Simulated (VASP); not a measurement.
# BaGa2H2 (P-3m1) in VASP: notebook

The runs below take BaGa2H2 through single point, with r2SCAN.

All numbers are computed with VASP 6.6.1; they aren't measurements. Logs are shortened: lines on timing, memory, paths and dates and some standing lists are left out, and cuts for length are marked.

## (1) The cell of the first run

The structure is trigonal, space group P-3m1 (No. 164). Conventional cell: a = 4.514 Å, b = 4.514 Å, c = 4.957 Å, α = 90.00°, β = 90.00°, γ = 120.00°. Within 3.5 Å of Ba (site symmetry -3m) lie 6 H at 2.69 Å and 6 Ga at 3.49 Å. Ga (site symmetry 3m) has 1 H at 1.67 Å within 2.2 Å. Within 2.2 Å of H (site symmetry 3m) lie 1 Ga at 1.67 Å.

## (2) Single point, r2SCAN

The input, POSCAR:

```
BaGa2H2
1.0
    4.5141011855      0.0000000000      0.0000000000
   -2.2570505927      3.9093263019      0.0000000000
    0.0000000000      0.0000000000      4.9569934527
Ba Ga H
1 2 2
Direct
    0.0000000000      0.0000000000      0.0000000000
    0.3333333333      0.6666666667      0.4680262183
    0.6666666667      0.3333333333      0.5319737817
    0.3333333333      0.6666666667      0.1308098100
    0.6666666667      0.3333333333      0.8691901900
```

The input, INCAR.step1:

```
SYSTEM = BaGa2H2
PREC     = Accurate       ! precision mode
ENCUT    = 520            ! plane-wave cutoff, eV
ISMEAR   = 0              ! smearing method
SIGMA    = 0.1            ! smearing width, eV
LREAL    = .False.        ! projectors in reciprocal space
LASPH    = .True.         ! aspherical terms in the spheres
NELM     = 80             ! most SCF steps
NBANDS   = 27             ! bands
GGA      = PE             ! functional
ALGO     = Normal         ! electronic algorithm
EDIFF    = 1E-4           ! SCF threshold, eV
LWAVE    = .True.         ! write WAVECAR
LCHARG   = .False.        ! write CHGCAR
```

The input, INCAR.step2:

```
SYSTEM = BaGa2H2
PREC     = Accurate       ! precision mode
ENCUT    = 520            ! plane-wave cutoff, eV
EDIFF    = 1E-6           ! SCF threshold, eV
ISMEAR   = 0              ! smearing method
SIGMA    = 0.1            ! smearing width, eV
LREAL    = .False.        ! projectors in reciprocal space
LASPH    = .True.         ! aspherical terms in the spheres
NELM     = 80             ! most SCF steps
ALGO     = Normal         ! electronic algorithm
ISIF     = 2              ! what is computed and relaxed
LWAVE    = .False.        ! write WAVECAR
LCHARG   = .False.        ! write CHGCAR
METAGGA  = R2SCAN         ! meta-GGA
LMIXTAU  = .True.       
NBANDS   = 27             ! bands
ISTART   = 1
```

The input, KPOINTS:

```
regular mesh
0
Gamma
  9 9 8
  0 0 0
```

Potentials or basis: VASP PAW PBE potentials, release 64 (Ba_sv, Ga_d, H).

On the command line:

```console
$ cat potpaw_PBE.64/Ba_sv/POTCAR potpaw_PBE.64/Ga_d/POTCAR potpaw_PBE.64/H/POTCAR > POTCAR
$ cp INCAR.step1 INCAR
$ mpirun -np 1 vasp_std > vasp.out
$ cp INCAR.step2 INCAR
$ mpirun -np 1 vasp_std > vasp.out
```

OUTCAR:

```text
SYSTEM = BaGa2H2
   PREC = Accurate
   ENCUT = 520
   EDIFF = 1E-6
   ISMEAR = 0
   LREAL = .False.
   LASPH = .True.
   NELM = 80
   ISIF = 2
   METAGGA = R2SCAN
   ISTART = 1

 ion  position               nearest neighbor table
   1  0.000  0.000  0.000-   4 2.69   5 2.69   4 2.69   5 2.69   5 2.69   4 2.69   2 3.49   3 3.49
                             2 3.49   3 3.49   2 3.49   3 3.49   3 3.71   2 3.71   2 3.71   3 3.71
   2  0.333  0.667  0.468-   4 1.67   3 2.63   3 2.63   3 2.63   1 3.49   1 3.49   1 3.49   1 3.71
                             1 3.71   1 3.71
   3  0.667  0.333  0.532-   5 1.67   2 2.63   2 2.63   2 2.63   1 3.49   1 3.49   1 3.49   1 3.71
                             1 3.71   1 3.71
   4  0.333  0.667  0.131-   2 1.67   1 2.69   1 2.69   1 2.69
   5  0.667  0.333  0.869-   3 1.67   1 2.69   1 2.69   1 2.69

  LATTYP: Found a hexagonal cell.
 ALAT       =     4.5141011855
 C/A-ratio  =     1.0981130571

  Lattice vectors:

 A1 = (   4.5141011855,   0.0000000000,   0.0000000000)
 A2 = (  -2.2570505927,   3.9093263019,   0.0000000000)
 A3 = (   0.0000000000,   0.0000000000,   4.9569934527)

Analysis of symmetry for initial positions (statically):
=====================================================================
 Subroutine PRICEL returns:
 Original cell was already a primitive cell.

 Routine SETGRP: Setting up the symmetry group for a
 hexagonal supercell.

 Subroutine GETGRP returns: Found 12 space group operations
 (whereof 12 operations were pure point group operations)
 out of a pool of 24 trial point group operations.

The static configuration has the point symmetry D_3d.

Analysis of symmetry for dynamics (positions and initial velocities):
=====================================================================
 Subroutine PRICEL returns:
 Original cell was already a primitive cell.

 Routine SETGRP: Setting up the symmetry group for a
 hexagonal supercell.

 Subroutine GETGRP returns: Found 12 space group operations
 (whereof 12 operations were pure point group operations)
 out of a pool of 24 trial point group operations.

The dynamic configuration has the point symmetry D_3d.

 Subroutine INISYM returns: Found 12 space group operations
 (whereof 12 operations are pure point group operations),
 and found     1 'primitive' translations

----------------------------------------------------------------------------------------

                                     Primitive cell

  volume of cell :      87.4765

  direct lattice vectors                    reciprocal lattice vectors
     4.514101186  0.000000000  0.000000000     0.221528043  0.127899275  0.000000000
    -2.257050593  3.909326302  0.000000000     0.000000000  0.255798550  0.000000000
     0.000000000  0.000000000  4.956993453     0.000000000  0.000000000  0.201735187

  length of vectors
     4.514101186  4.514101185  4.956993453     0.255798550  0.255798550  0.201735187

  position of ions in fractional coordinates (direct lattice)
     0.000000000  0.000000000  0.000000000
     0.333333333  0.666666667  0.468026218
     0.666666667  0.333333333  0.531973782
     0.333333333  0.666666667  0.130809810
     0.666666667  0.333333333  0.869190190

  ion indices of the primitive-cell ions
   primitive index   ion index
                 1           1
                 2           2
                 3           3
                 4           4
                 5           5

----------------------------------------------------------------------------------------

 KPOINTS: regular mesh

Automatic generation of k-mesh.
 Grid dimensions read from file:
 generate k-points for:    9    9    8

 Generating k-lattice:

  Cartesian coordinates                     Fractional coordinates (reciprocal lattice)
     0.024614227  0.014211031  0.000000000     0.111111111  0.000000000  0.000000000
     0.000000000  0.028422061  0.000000000     0.000000000  0.111111111  0.000000000
     0.000000000  0.000000000  0.025216898     0.000000000  0.000000000  0.125000000

  Length of vectors
     0.028422061  0.028422061  0.025216898

  Shift w.r.t. Gamma in fractional coordinates (k-lattice)
     0.000000000  0.000000000  0.000000000

 Subroutine IBZKPT returns following result:
 ===========================================

 Found     81 irreducible k-points:

 Following reciprocal coordinates:
            Coordinates               Weight
  0.000000  0.000000  0.000000      1.000000
  0.111111  0.000000  0.000000      6.000000
  0.222222  0.000000  0.000000      6.000000
  0.333333  0.000000  0.000000      6.000000
  0.444444  0.000000  0.000000      6.000000
  0.111111  0.111111  0.000000      6.000000
[... 16 lines left out ...]
  0.222222  0.111111  0.125000     12.000000
 -0.111111  0.333333  0.125000     12.000000
 [... further k-points ...]
   k-points           NKPTS =     81   k-points in BZ     NKDIM =     81   number of bands    NBANDS=     27
   number of dos      NEDOS =    301   number of ions     NIONS =      5
   total plane-waves  NPLWV =  51840
   dimension x,y,z NGX =    36 NGY =   36 NGZ =   40
   dimension x,y,z NGXF=    72 NGYF=   72 NGZF=   80
   ions per type =               1   2   2
   NGX,Y,Z   is equivalent  to a cutoff of  13.26, 13.26, 13.42 a.u.
   NGXF,Y,Z  is equivalent  to a cutoff of  26.52, 26.52, 26.83 a.u.
 SYSTEM =  BaGa2H2
   PREC   = accura    normal or accurate (medium, high low for compatibility)
   ISTART =      1    job   : 0-new  1-cont  2-samecut
   ICHARG =      0    charge: 1-file 2-atom 10-const
   ISPIN  =      1    spin polarized calculation?
   LNONCOLLINEAR =      F non collinear calculations
   LSORBIT =      F    spin-orbit coupling
   LASPH  =      T    aspherical Exc in radial PAW
   ENCUT  =  520.0 eV  38.22 Ry    6.18 a.u.   8.39  8.39  9.22*2*pi/ulx,y,z
   NELM   =     80;   NELMIN=  2; NELMDL=  0     # of ELM steps
   EDIFF  = 0.1E-05   stopping-criterion for ELM
   LREAL  =      F    real-space projection
[... 7 lines left out ...]
   TEBEG  =    0.0;   TEEND  =   0.0 temperature during run
   PSTRESS=    0.0 pullay stress
   NELECT =      38.0000    total number of electrons
   NUPDOWN=      -1.0000    fix difference up-down
   EMIN   =  10.00;   EMAX   =-10.00  energy-range for DOS
   EFERMI =   0.00;   METHOD = LEGACY
   ISMEAR =     0;   SIGMA  =   0.10  broadening in eV -4-tet -1-fermi 0-gaus
   EFERMI_NEDOS =   21; number of points for ismear=-14 and -15
   IALGO  =     38    algorithm
   IMIX   =      4    mixing-type and parameters
     AMIX     =   0.40;   BMIX     =  1.00
     AMIX_MAG =   1.60;   BMIX_MAG =  1.00
  volume/ion in A,a.u.               =      17.50       118.06
  Fermi-wavevector in a.u.,A,eV,Ry     =   1.239859  2.342993 20.915549  1.537249
  Thomas-Fermi vector in A             =   2.374324
   LORBIT       =      0    0 simple, 1 ext, 2 COOP (PROOUT), +10 PAW based schemes
   METAGGA = R2SCAN    functional components
   LHFCALC =     F    Hartree Fock is set to
   AEXX    =    0.0000 exact exchange contribution
   IVDW    =     0    specifies the selected vdW correction
   LEPSILON=     F    determine dielectric tensor
   LRPA    =     F    only Hartree local field effects (RPA)
 non-spin polarized calculation
 Gauss-broadening in eV      SIGMA  =   0.10
  energy-cutoff  :      520.00
  volume of cell :       87.48
 maximum number of plane-waves:      2389
 NGX is ok and might be reduce to    36
   NGX = 17   NGY = 17   NGZ = 19

 number of electron      38.0000002 magnetization

 Free energy of the ion-electron system (eV)
  ---------------------------------------------------
  ext. energy  EPLUGINS =         0.00000000
  ---------------------------------------------------
  free energy    TOTEN  =       -58.90117440 eV

  energy without entropy =      -58.90061060  energy(sigma->0) =      -58.90089250

 E-fermi :   3.7600     XC(G=0): -10.3704

 val. band max:        3.6709339871   @ k =   0.4444   0.0000   0.0000
 cond. band min:       3.8672641429   @ k =   0.0000   0.0000   0.3750
 fundamental gap:      0.1963301558
 Fermi energy:         3.7599501859

 k-point     1 :       0.0000    0.0000    0.0000
  band No.  band energies     occupation
      1     -25.3290      2.00000
      2     -11.6094      2.00000
      3     -11.4687      2.00000
      4     -11.4686      2.00000
      5     -11.4645      2.00000
      6     -11.4645      2.00000
[... 19 lines left out ...]
     26       8.0510      0.00000
     27       8.0511      0.00000

 k-point     2 :       0.1111    0.0000    0.0000
  band No.  band energies     occupation
      1     -25.3251      2.00000
      2     -11.6087      2.00000
      3     -11.4953      2.00000
      4     -11.4910      2.00000
      5     -11.4568      2.00000
      6     -11.4558      2.00000
[... 19 lines left out ...]
     26       8.2621      0.00000
     27       8.9014      0.00000

 k-point     3 :       0.2222    0.0000    0.0000
  band No.  band energies     occupation
      1     -25.3152      2.00000
      2     -11.6070      2.00000
      3     -11.5339      2.00000
      4     -11.5191      2.00000
      5     -11.4604      2.00000
      6     -11.4486      2.00000
[... 19 lines left out ...]
     26       9.1404      0.00000
     27      10.2761      0.00000

 k-point     4 :       0.3333    0.0000    0.0000
  band No.  band energies     occupation
      1     -25.3038      2.00000
      2     -11.6055      2.00000
      3     -11.5666      2.00000
      4     -11.5415      2.00000
      5     -11.4680      2.00000
      6     -11.4451      2.00000
[... 19 lines left out ...]
     26      10.1715      0.00000
     27      10.5007      0.00000
[... 516 lines left out ...]
      4     -11.5171      2.00000
      5     -11.4639      2.00000
      6     -11.4450      2.00000
[... 19 lines left out ...]
     26       8.7662      0.00000
     27       9.6025      0.00000

 k-point    23 :       0.2222    0.1111    0.1250
  band No.  band energies     occupation
      1     -25.3068      2.00000
      2     -11.6032      2.00000
      3     -11.5541      2.00000
      4     -11.5413      2.00000
      5     -11.4733      2.00000
      6     -11.4364      2.00000
[... 19 lines left out ...]
     26       9.6874      0.00000
     27      10.3635      0.00000

 k-point    24 :      -0.1111    0.3333    0.1250
  band No.  band energies     occupation
      1     -25.3068      2.00000
      2     -11.6037      2.00000
      3     -11.5561      2.00000
      4     -11.5389      2.00000
      5     -11.4746      2.00000
      6     -11.4355      2.00000
[... 19 lines left out ...]
     26       9.0403      0.00000
     27      10.4128      0.00000

 [... further k-points ...]

------------------------ aborting loop because EDIFF is reached ----------------------------------------

  FORCE on cell =-STRESS in cart. coord.  units (eV):
  Direction    XX          YY          ZZ          XY          YZ          ZX
  --------------------------------------------------------------------------------------
  -------------------------------------------------------------------------------------
  Total        0.2666538      0.2666538      0.2960691      0.0000000      0.0000000      0.0000000
  in kB        4.8839002      4.8839002      5.4226572      0.0000000      0.0000000      0.0000000
  external PRESSURE =       5.0634858 kB  Pullay stress =       0.0000000 kB

 VOLUME and BASIS-vectors are now :
 -----------------------------------------------------------------------------
  energy-cutoff  :      520.00
  volume of cell :       87.48
      direct lattice vectors                 reciprocal lattice vectors
     4.514101186  0.000000000  0.000000000     0.221528043  0.127899275  0.000000000
    -2.257050593  3.909326302  0.000000000     0.000000000  0.255798550  0.000000000
     0.000000000  0.000000000  4.956993453     0.000000000  0.000000000  0.201735187

 POSITION                                       TOTAL-FORCE (eV/Angst)
 -----------------------------------------------------------------------------------
      0.00000      0.00000      0.00000         0.000000     -0.000000      0.000000
     -0.00000      2.60622      2.32000        -0.000000     -0.000000      0.029499
      2.25705      1.30311      2.63699         0.000000      0.000000     -0.029499
     -0.00000      2.60622      0.64842         0.000000      0.000000     -0.000625
      2.25705      1.30311      4.30857         0.000000     -0.000000      0.000625
 -----------------------------------------------------------------------------------
    total drift:                                0.000000     -0.000000     -0.000000

  FREE ENERGIE OF THE ION-ELECTRON SYSTEM (eV)
  ---------------------------------------------------
  free  energy   TOTEN  =       -58.9011744007 eV

  energy  without entropy=      -58.9006106003  energy(sigma->0) =      -58.90089250
```

Wall time 6.4 min (1 thread of Intel Xeon Platinum 8375C at 2.90GHz (Ice Lake), shared host); peak memory 0.37 GiB.

What came out:

```
Free energy            : -58.9012 eV
Pressure               : 0.5 GPa
Largest force          : 0.029 eV/Å
Band gap on the k mesh : zero (bands 19 and 20 overlap by 0.41 eV)
```

Forces on the atoms (eV/Å):
```
Ba   0.000  0.000  0.000
Ga   0.000  0.000  0.029
Ga   0.000  0.000 -0.029
H    0.000  0.000 -0.001
H    0.000  0.000  0.001
```

Caveat: the PAW data sets were made with another functional, which shifts forces and pressure a little; spin-orbit coupling is left out, which moves the levels of the heavy elements.

(Part 1 of 2 ends here.)

The gap in the log of VASP goes by the Fermi energy; the results here count the filled bands.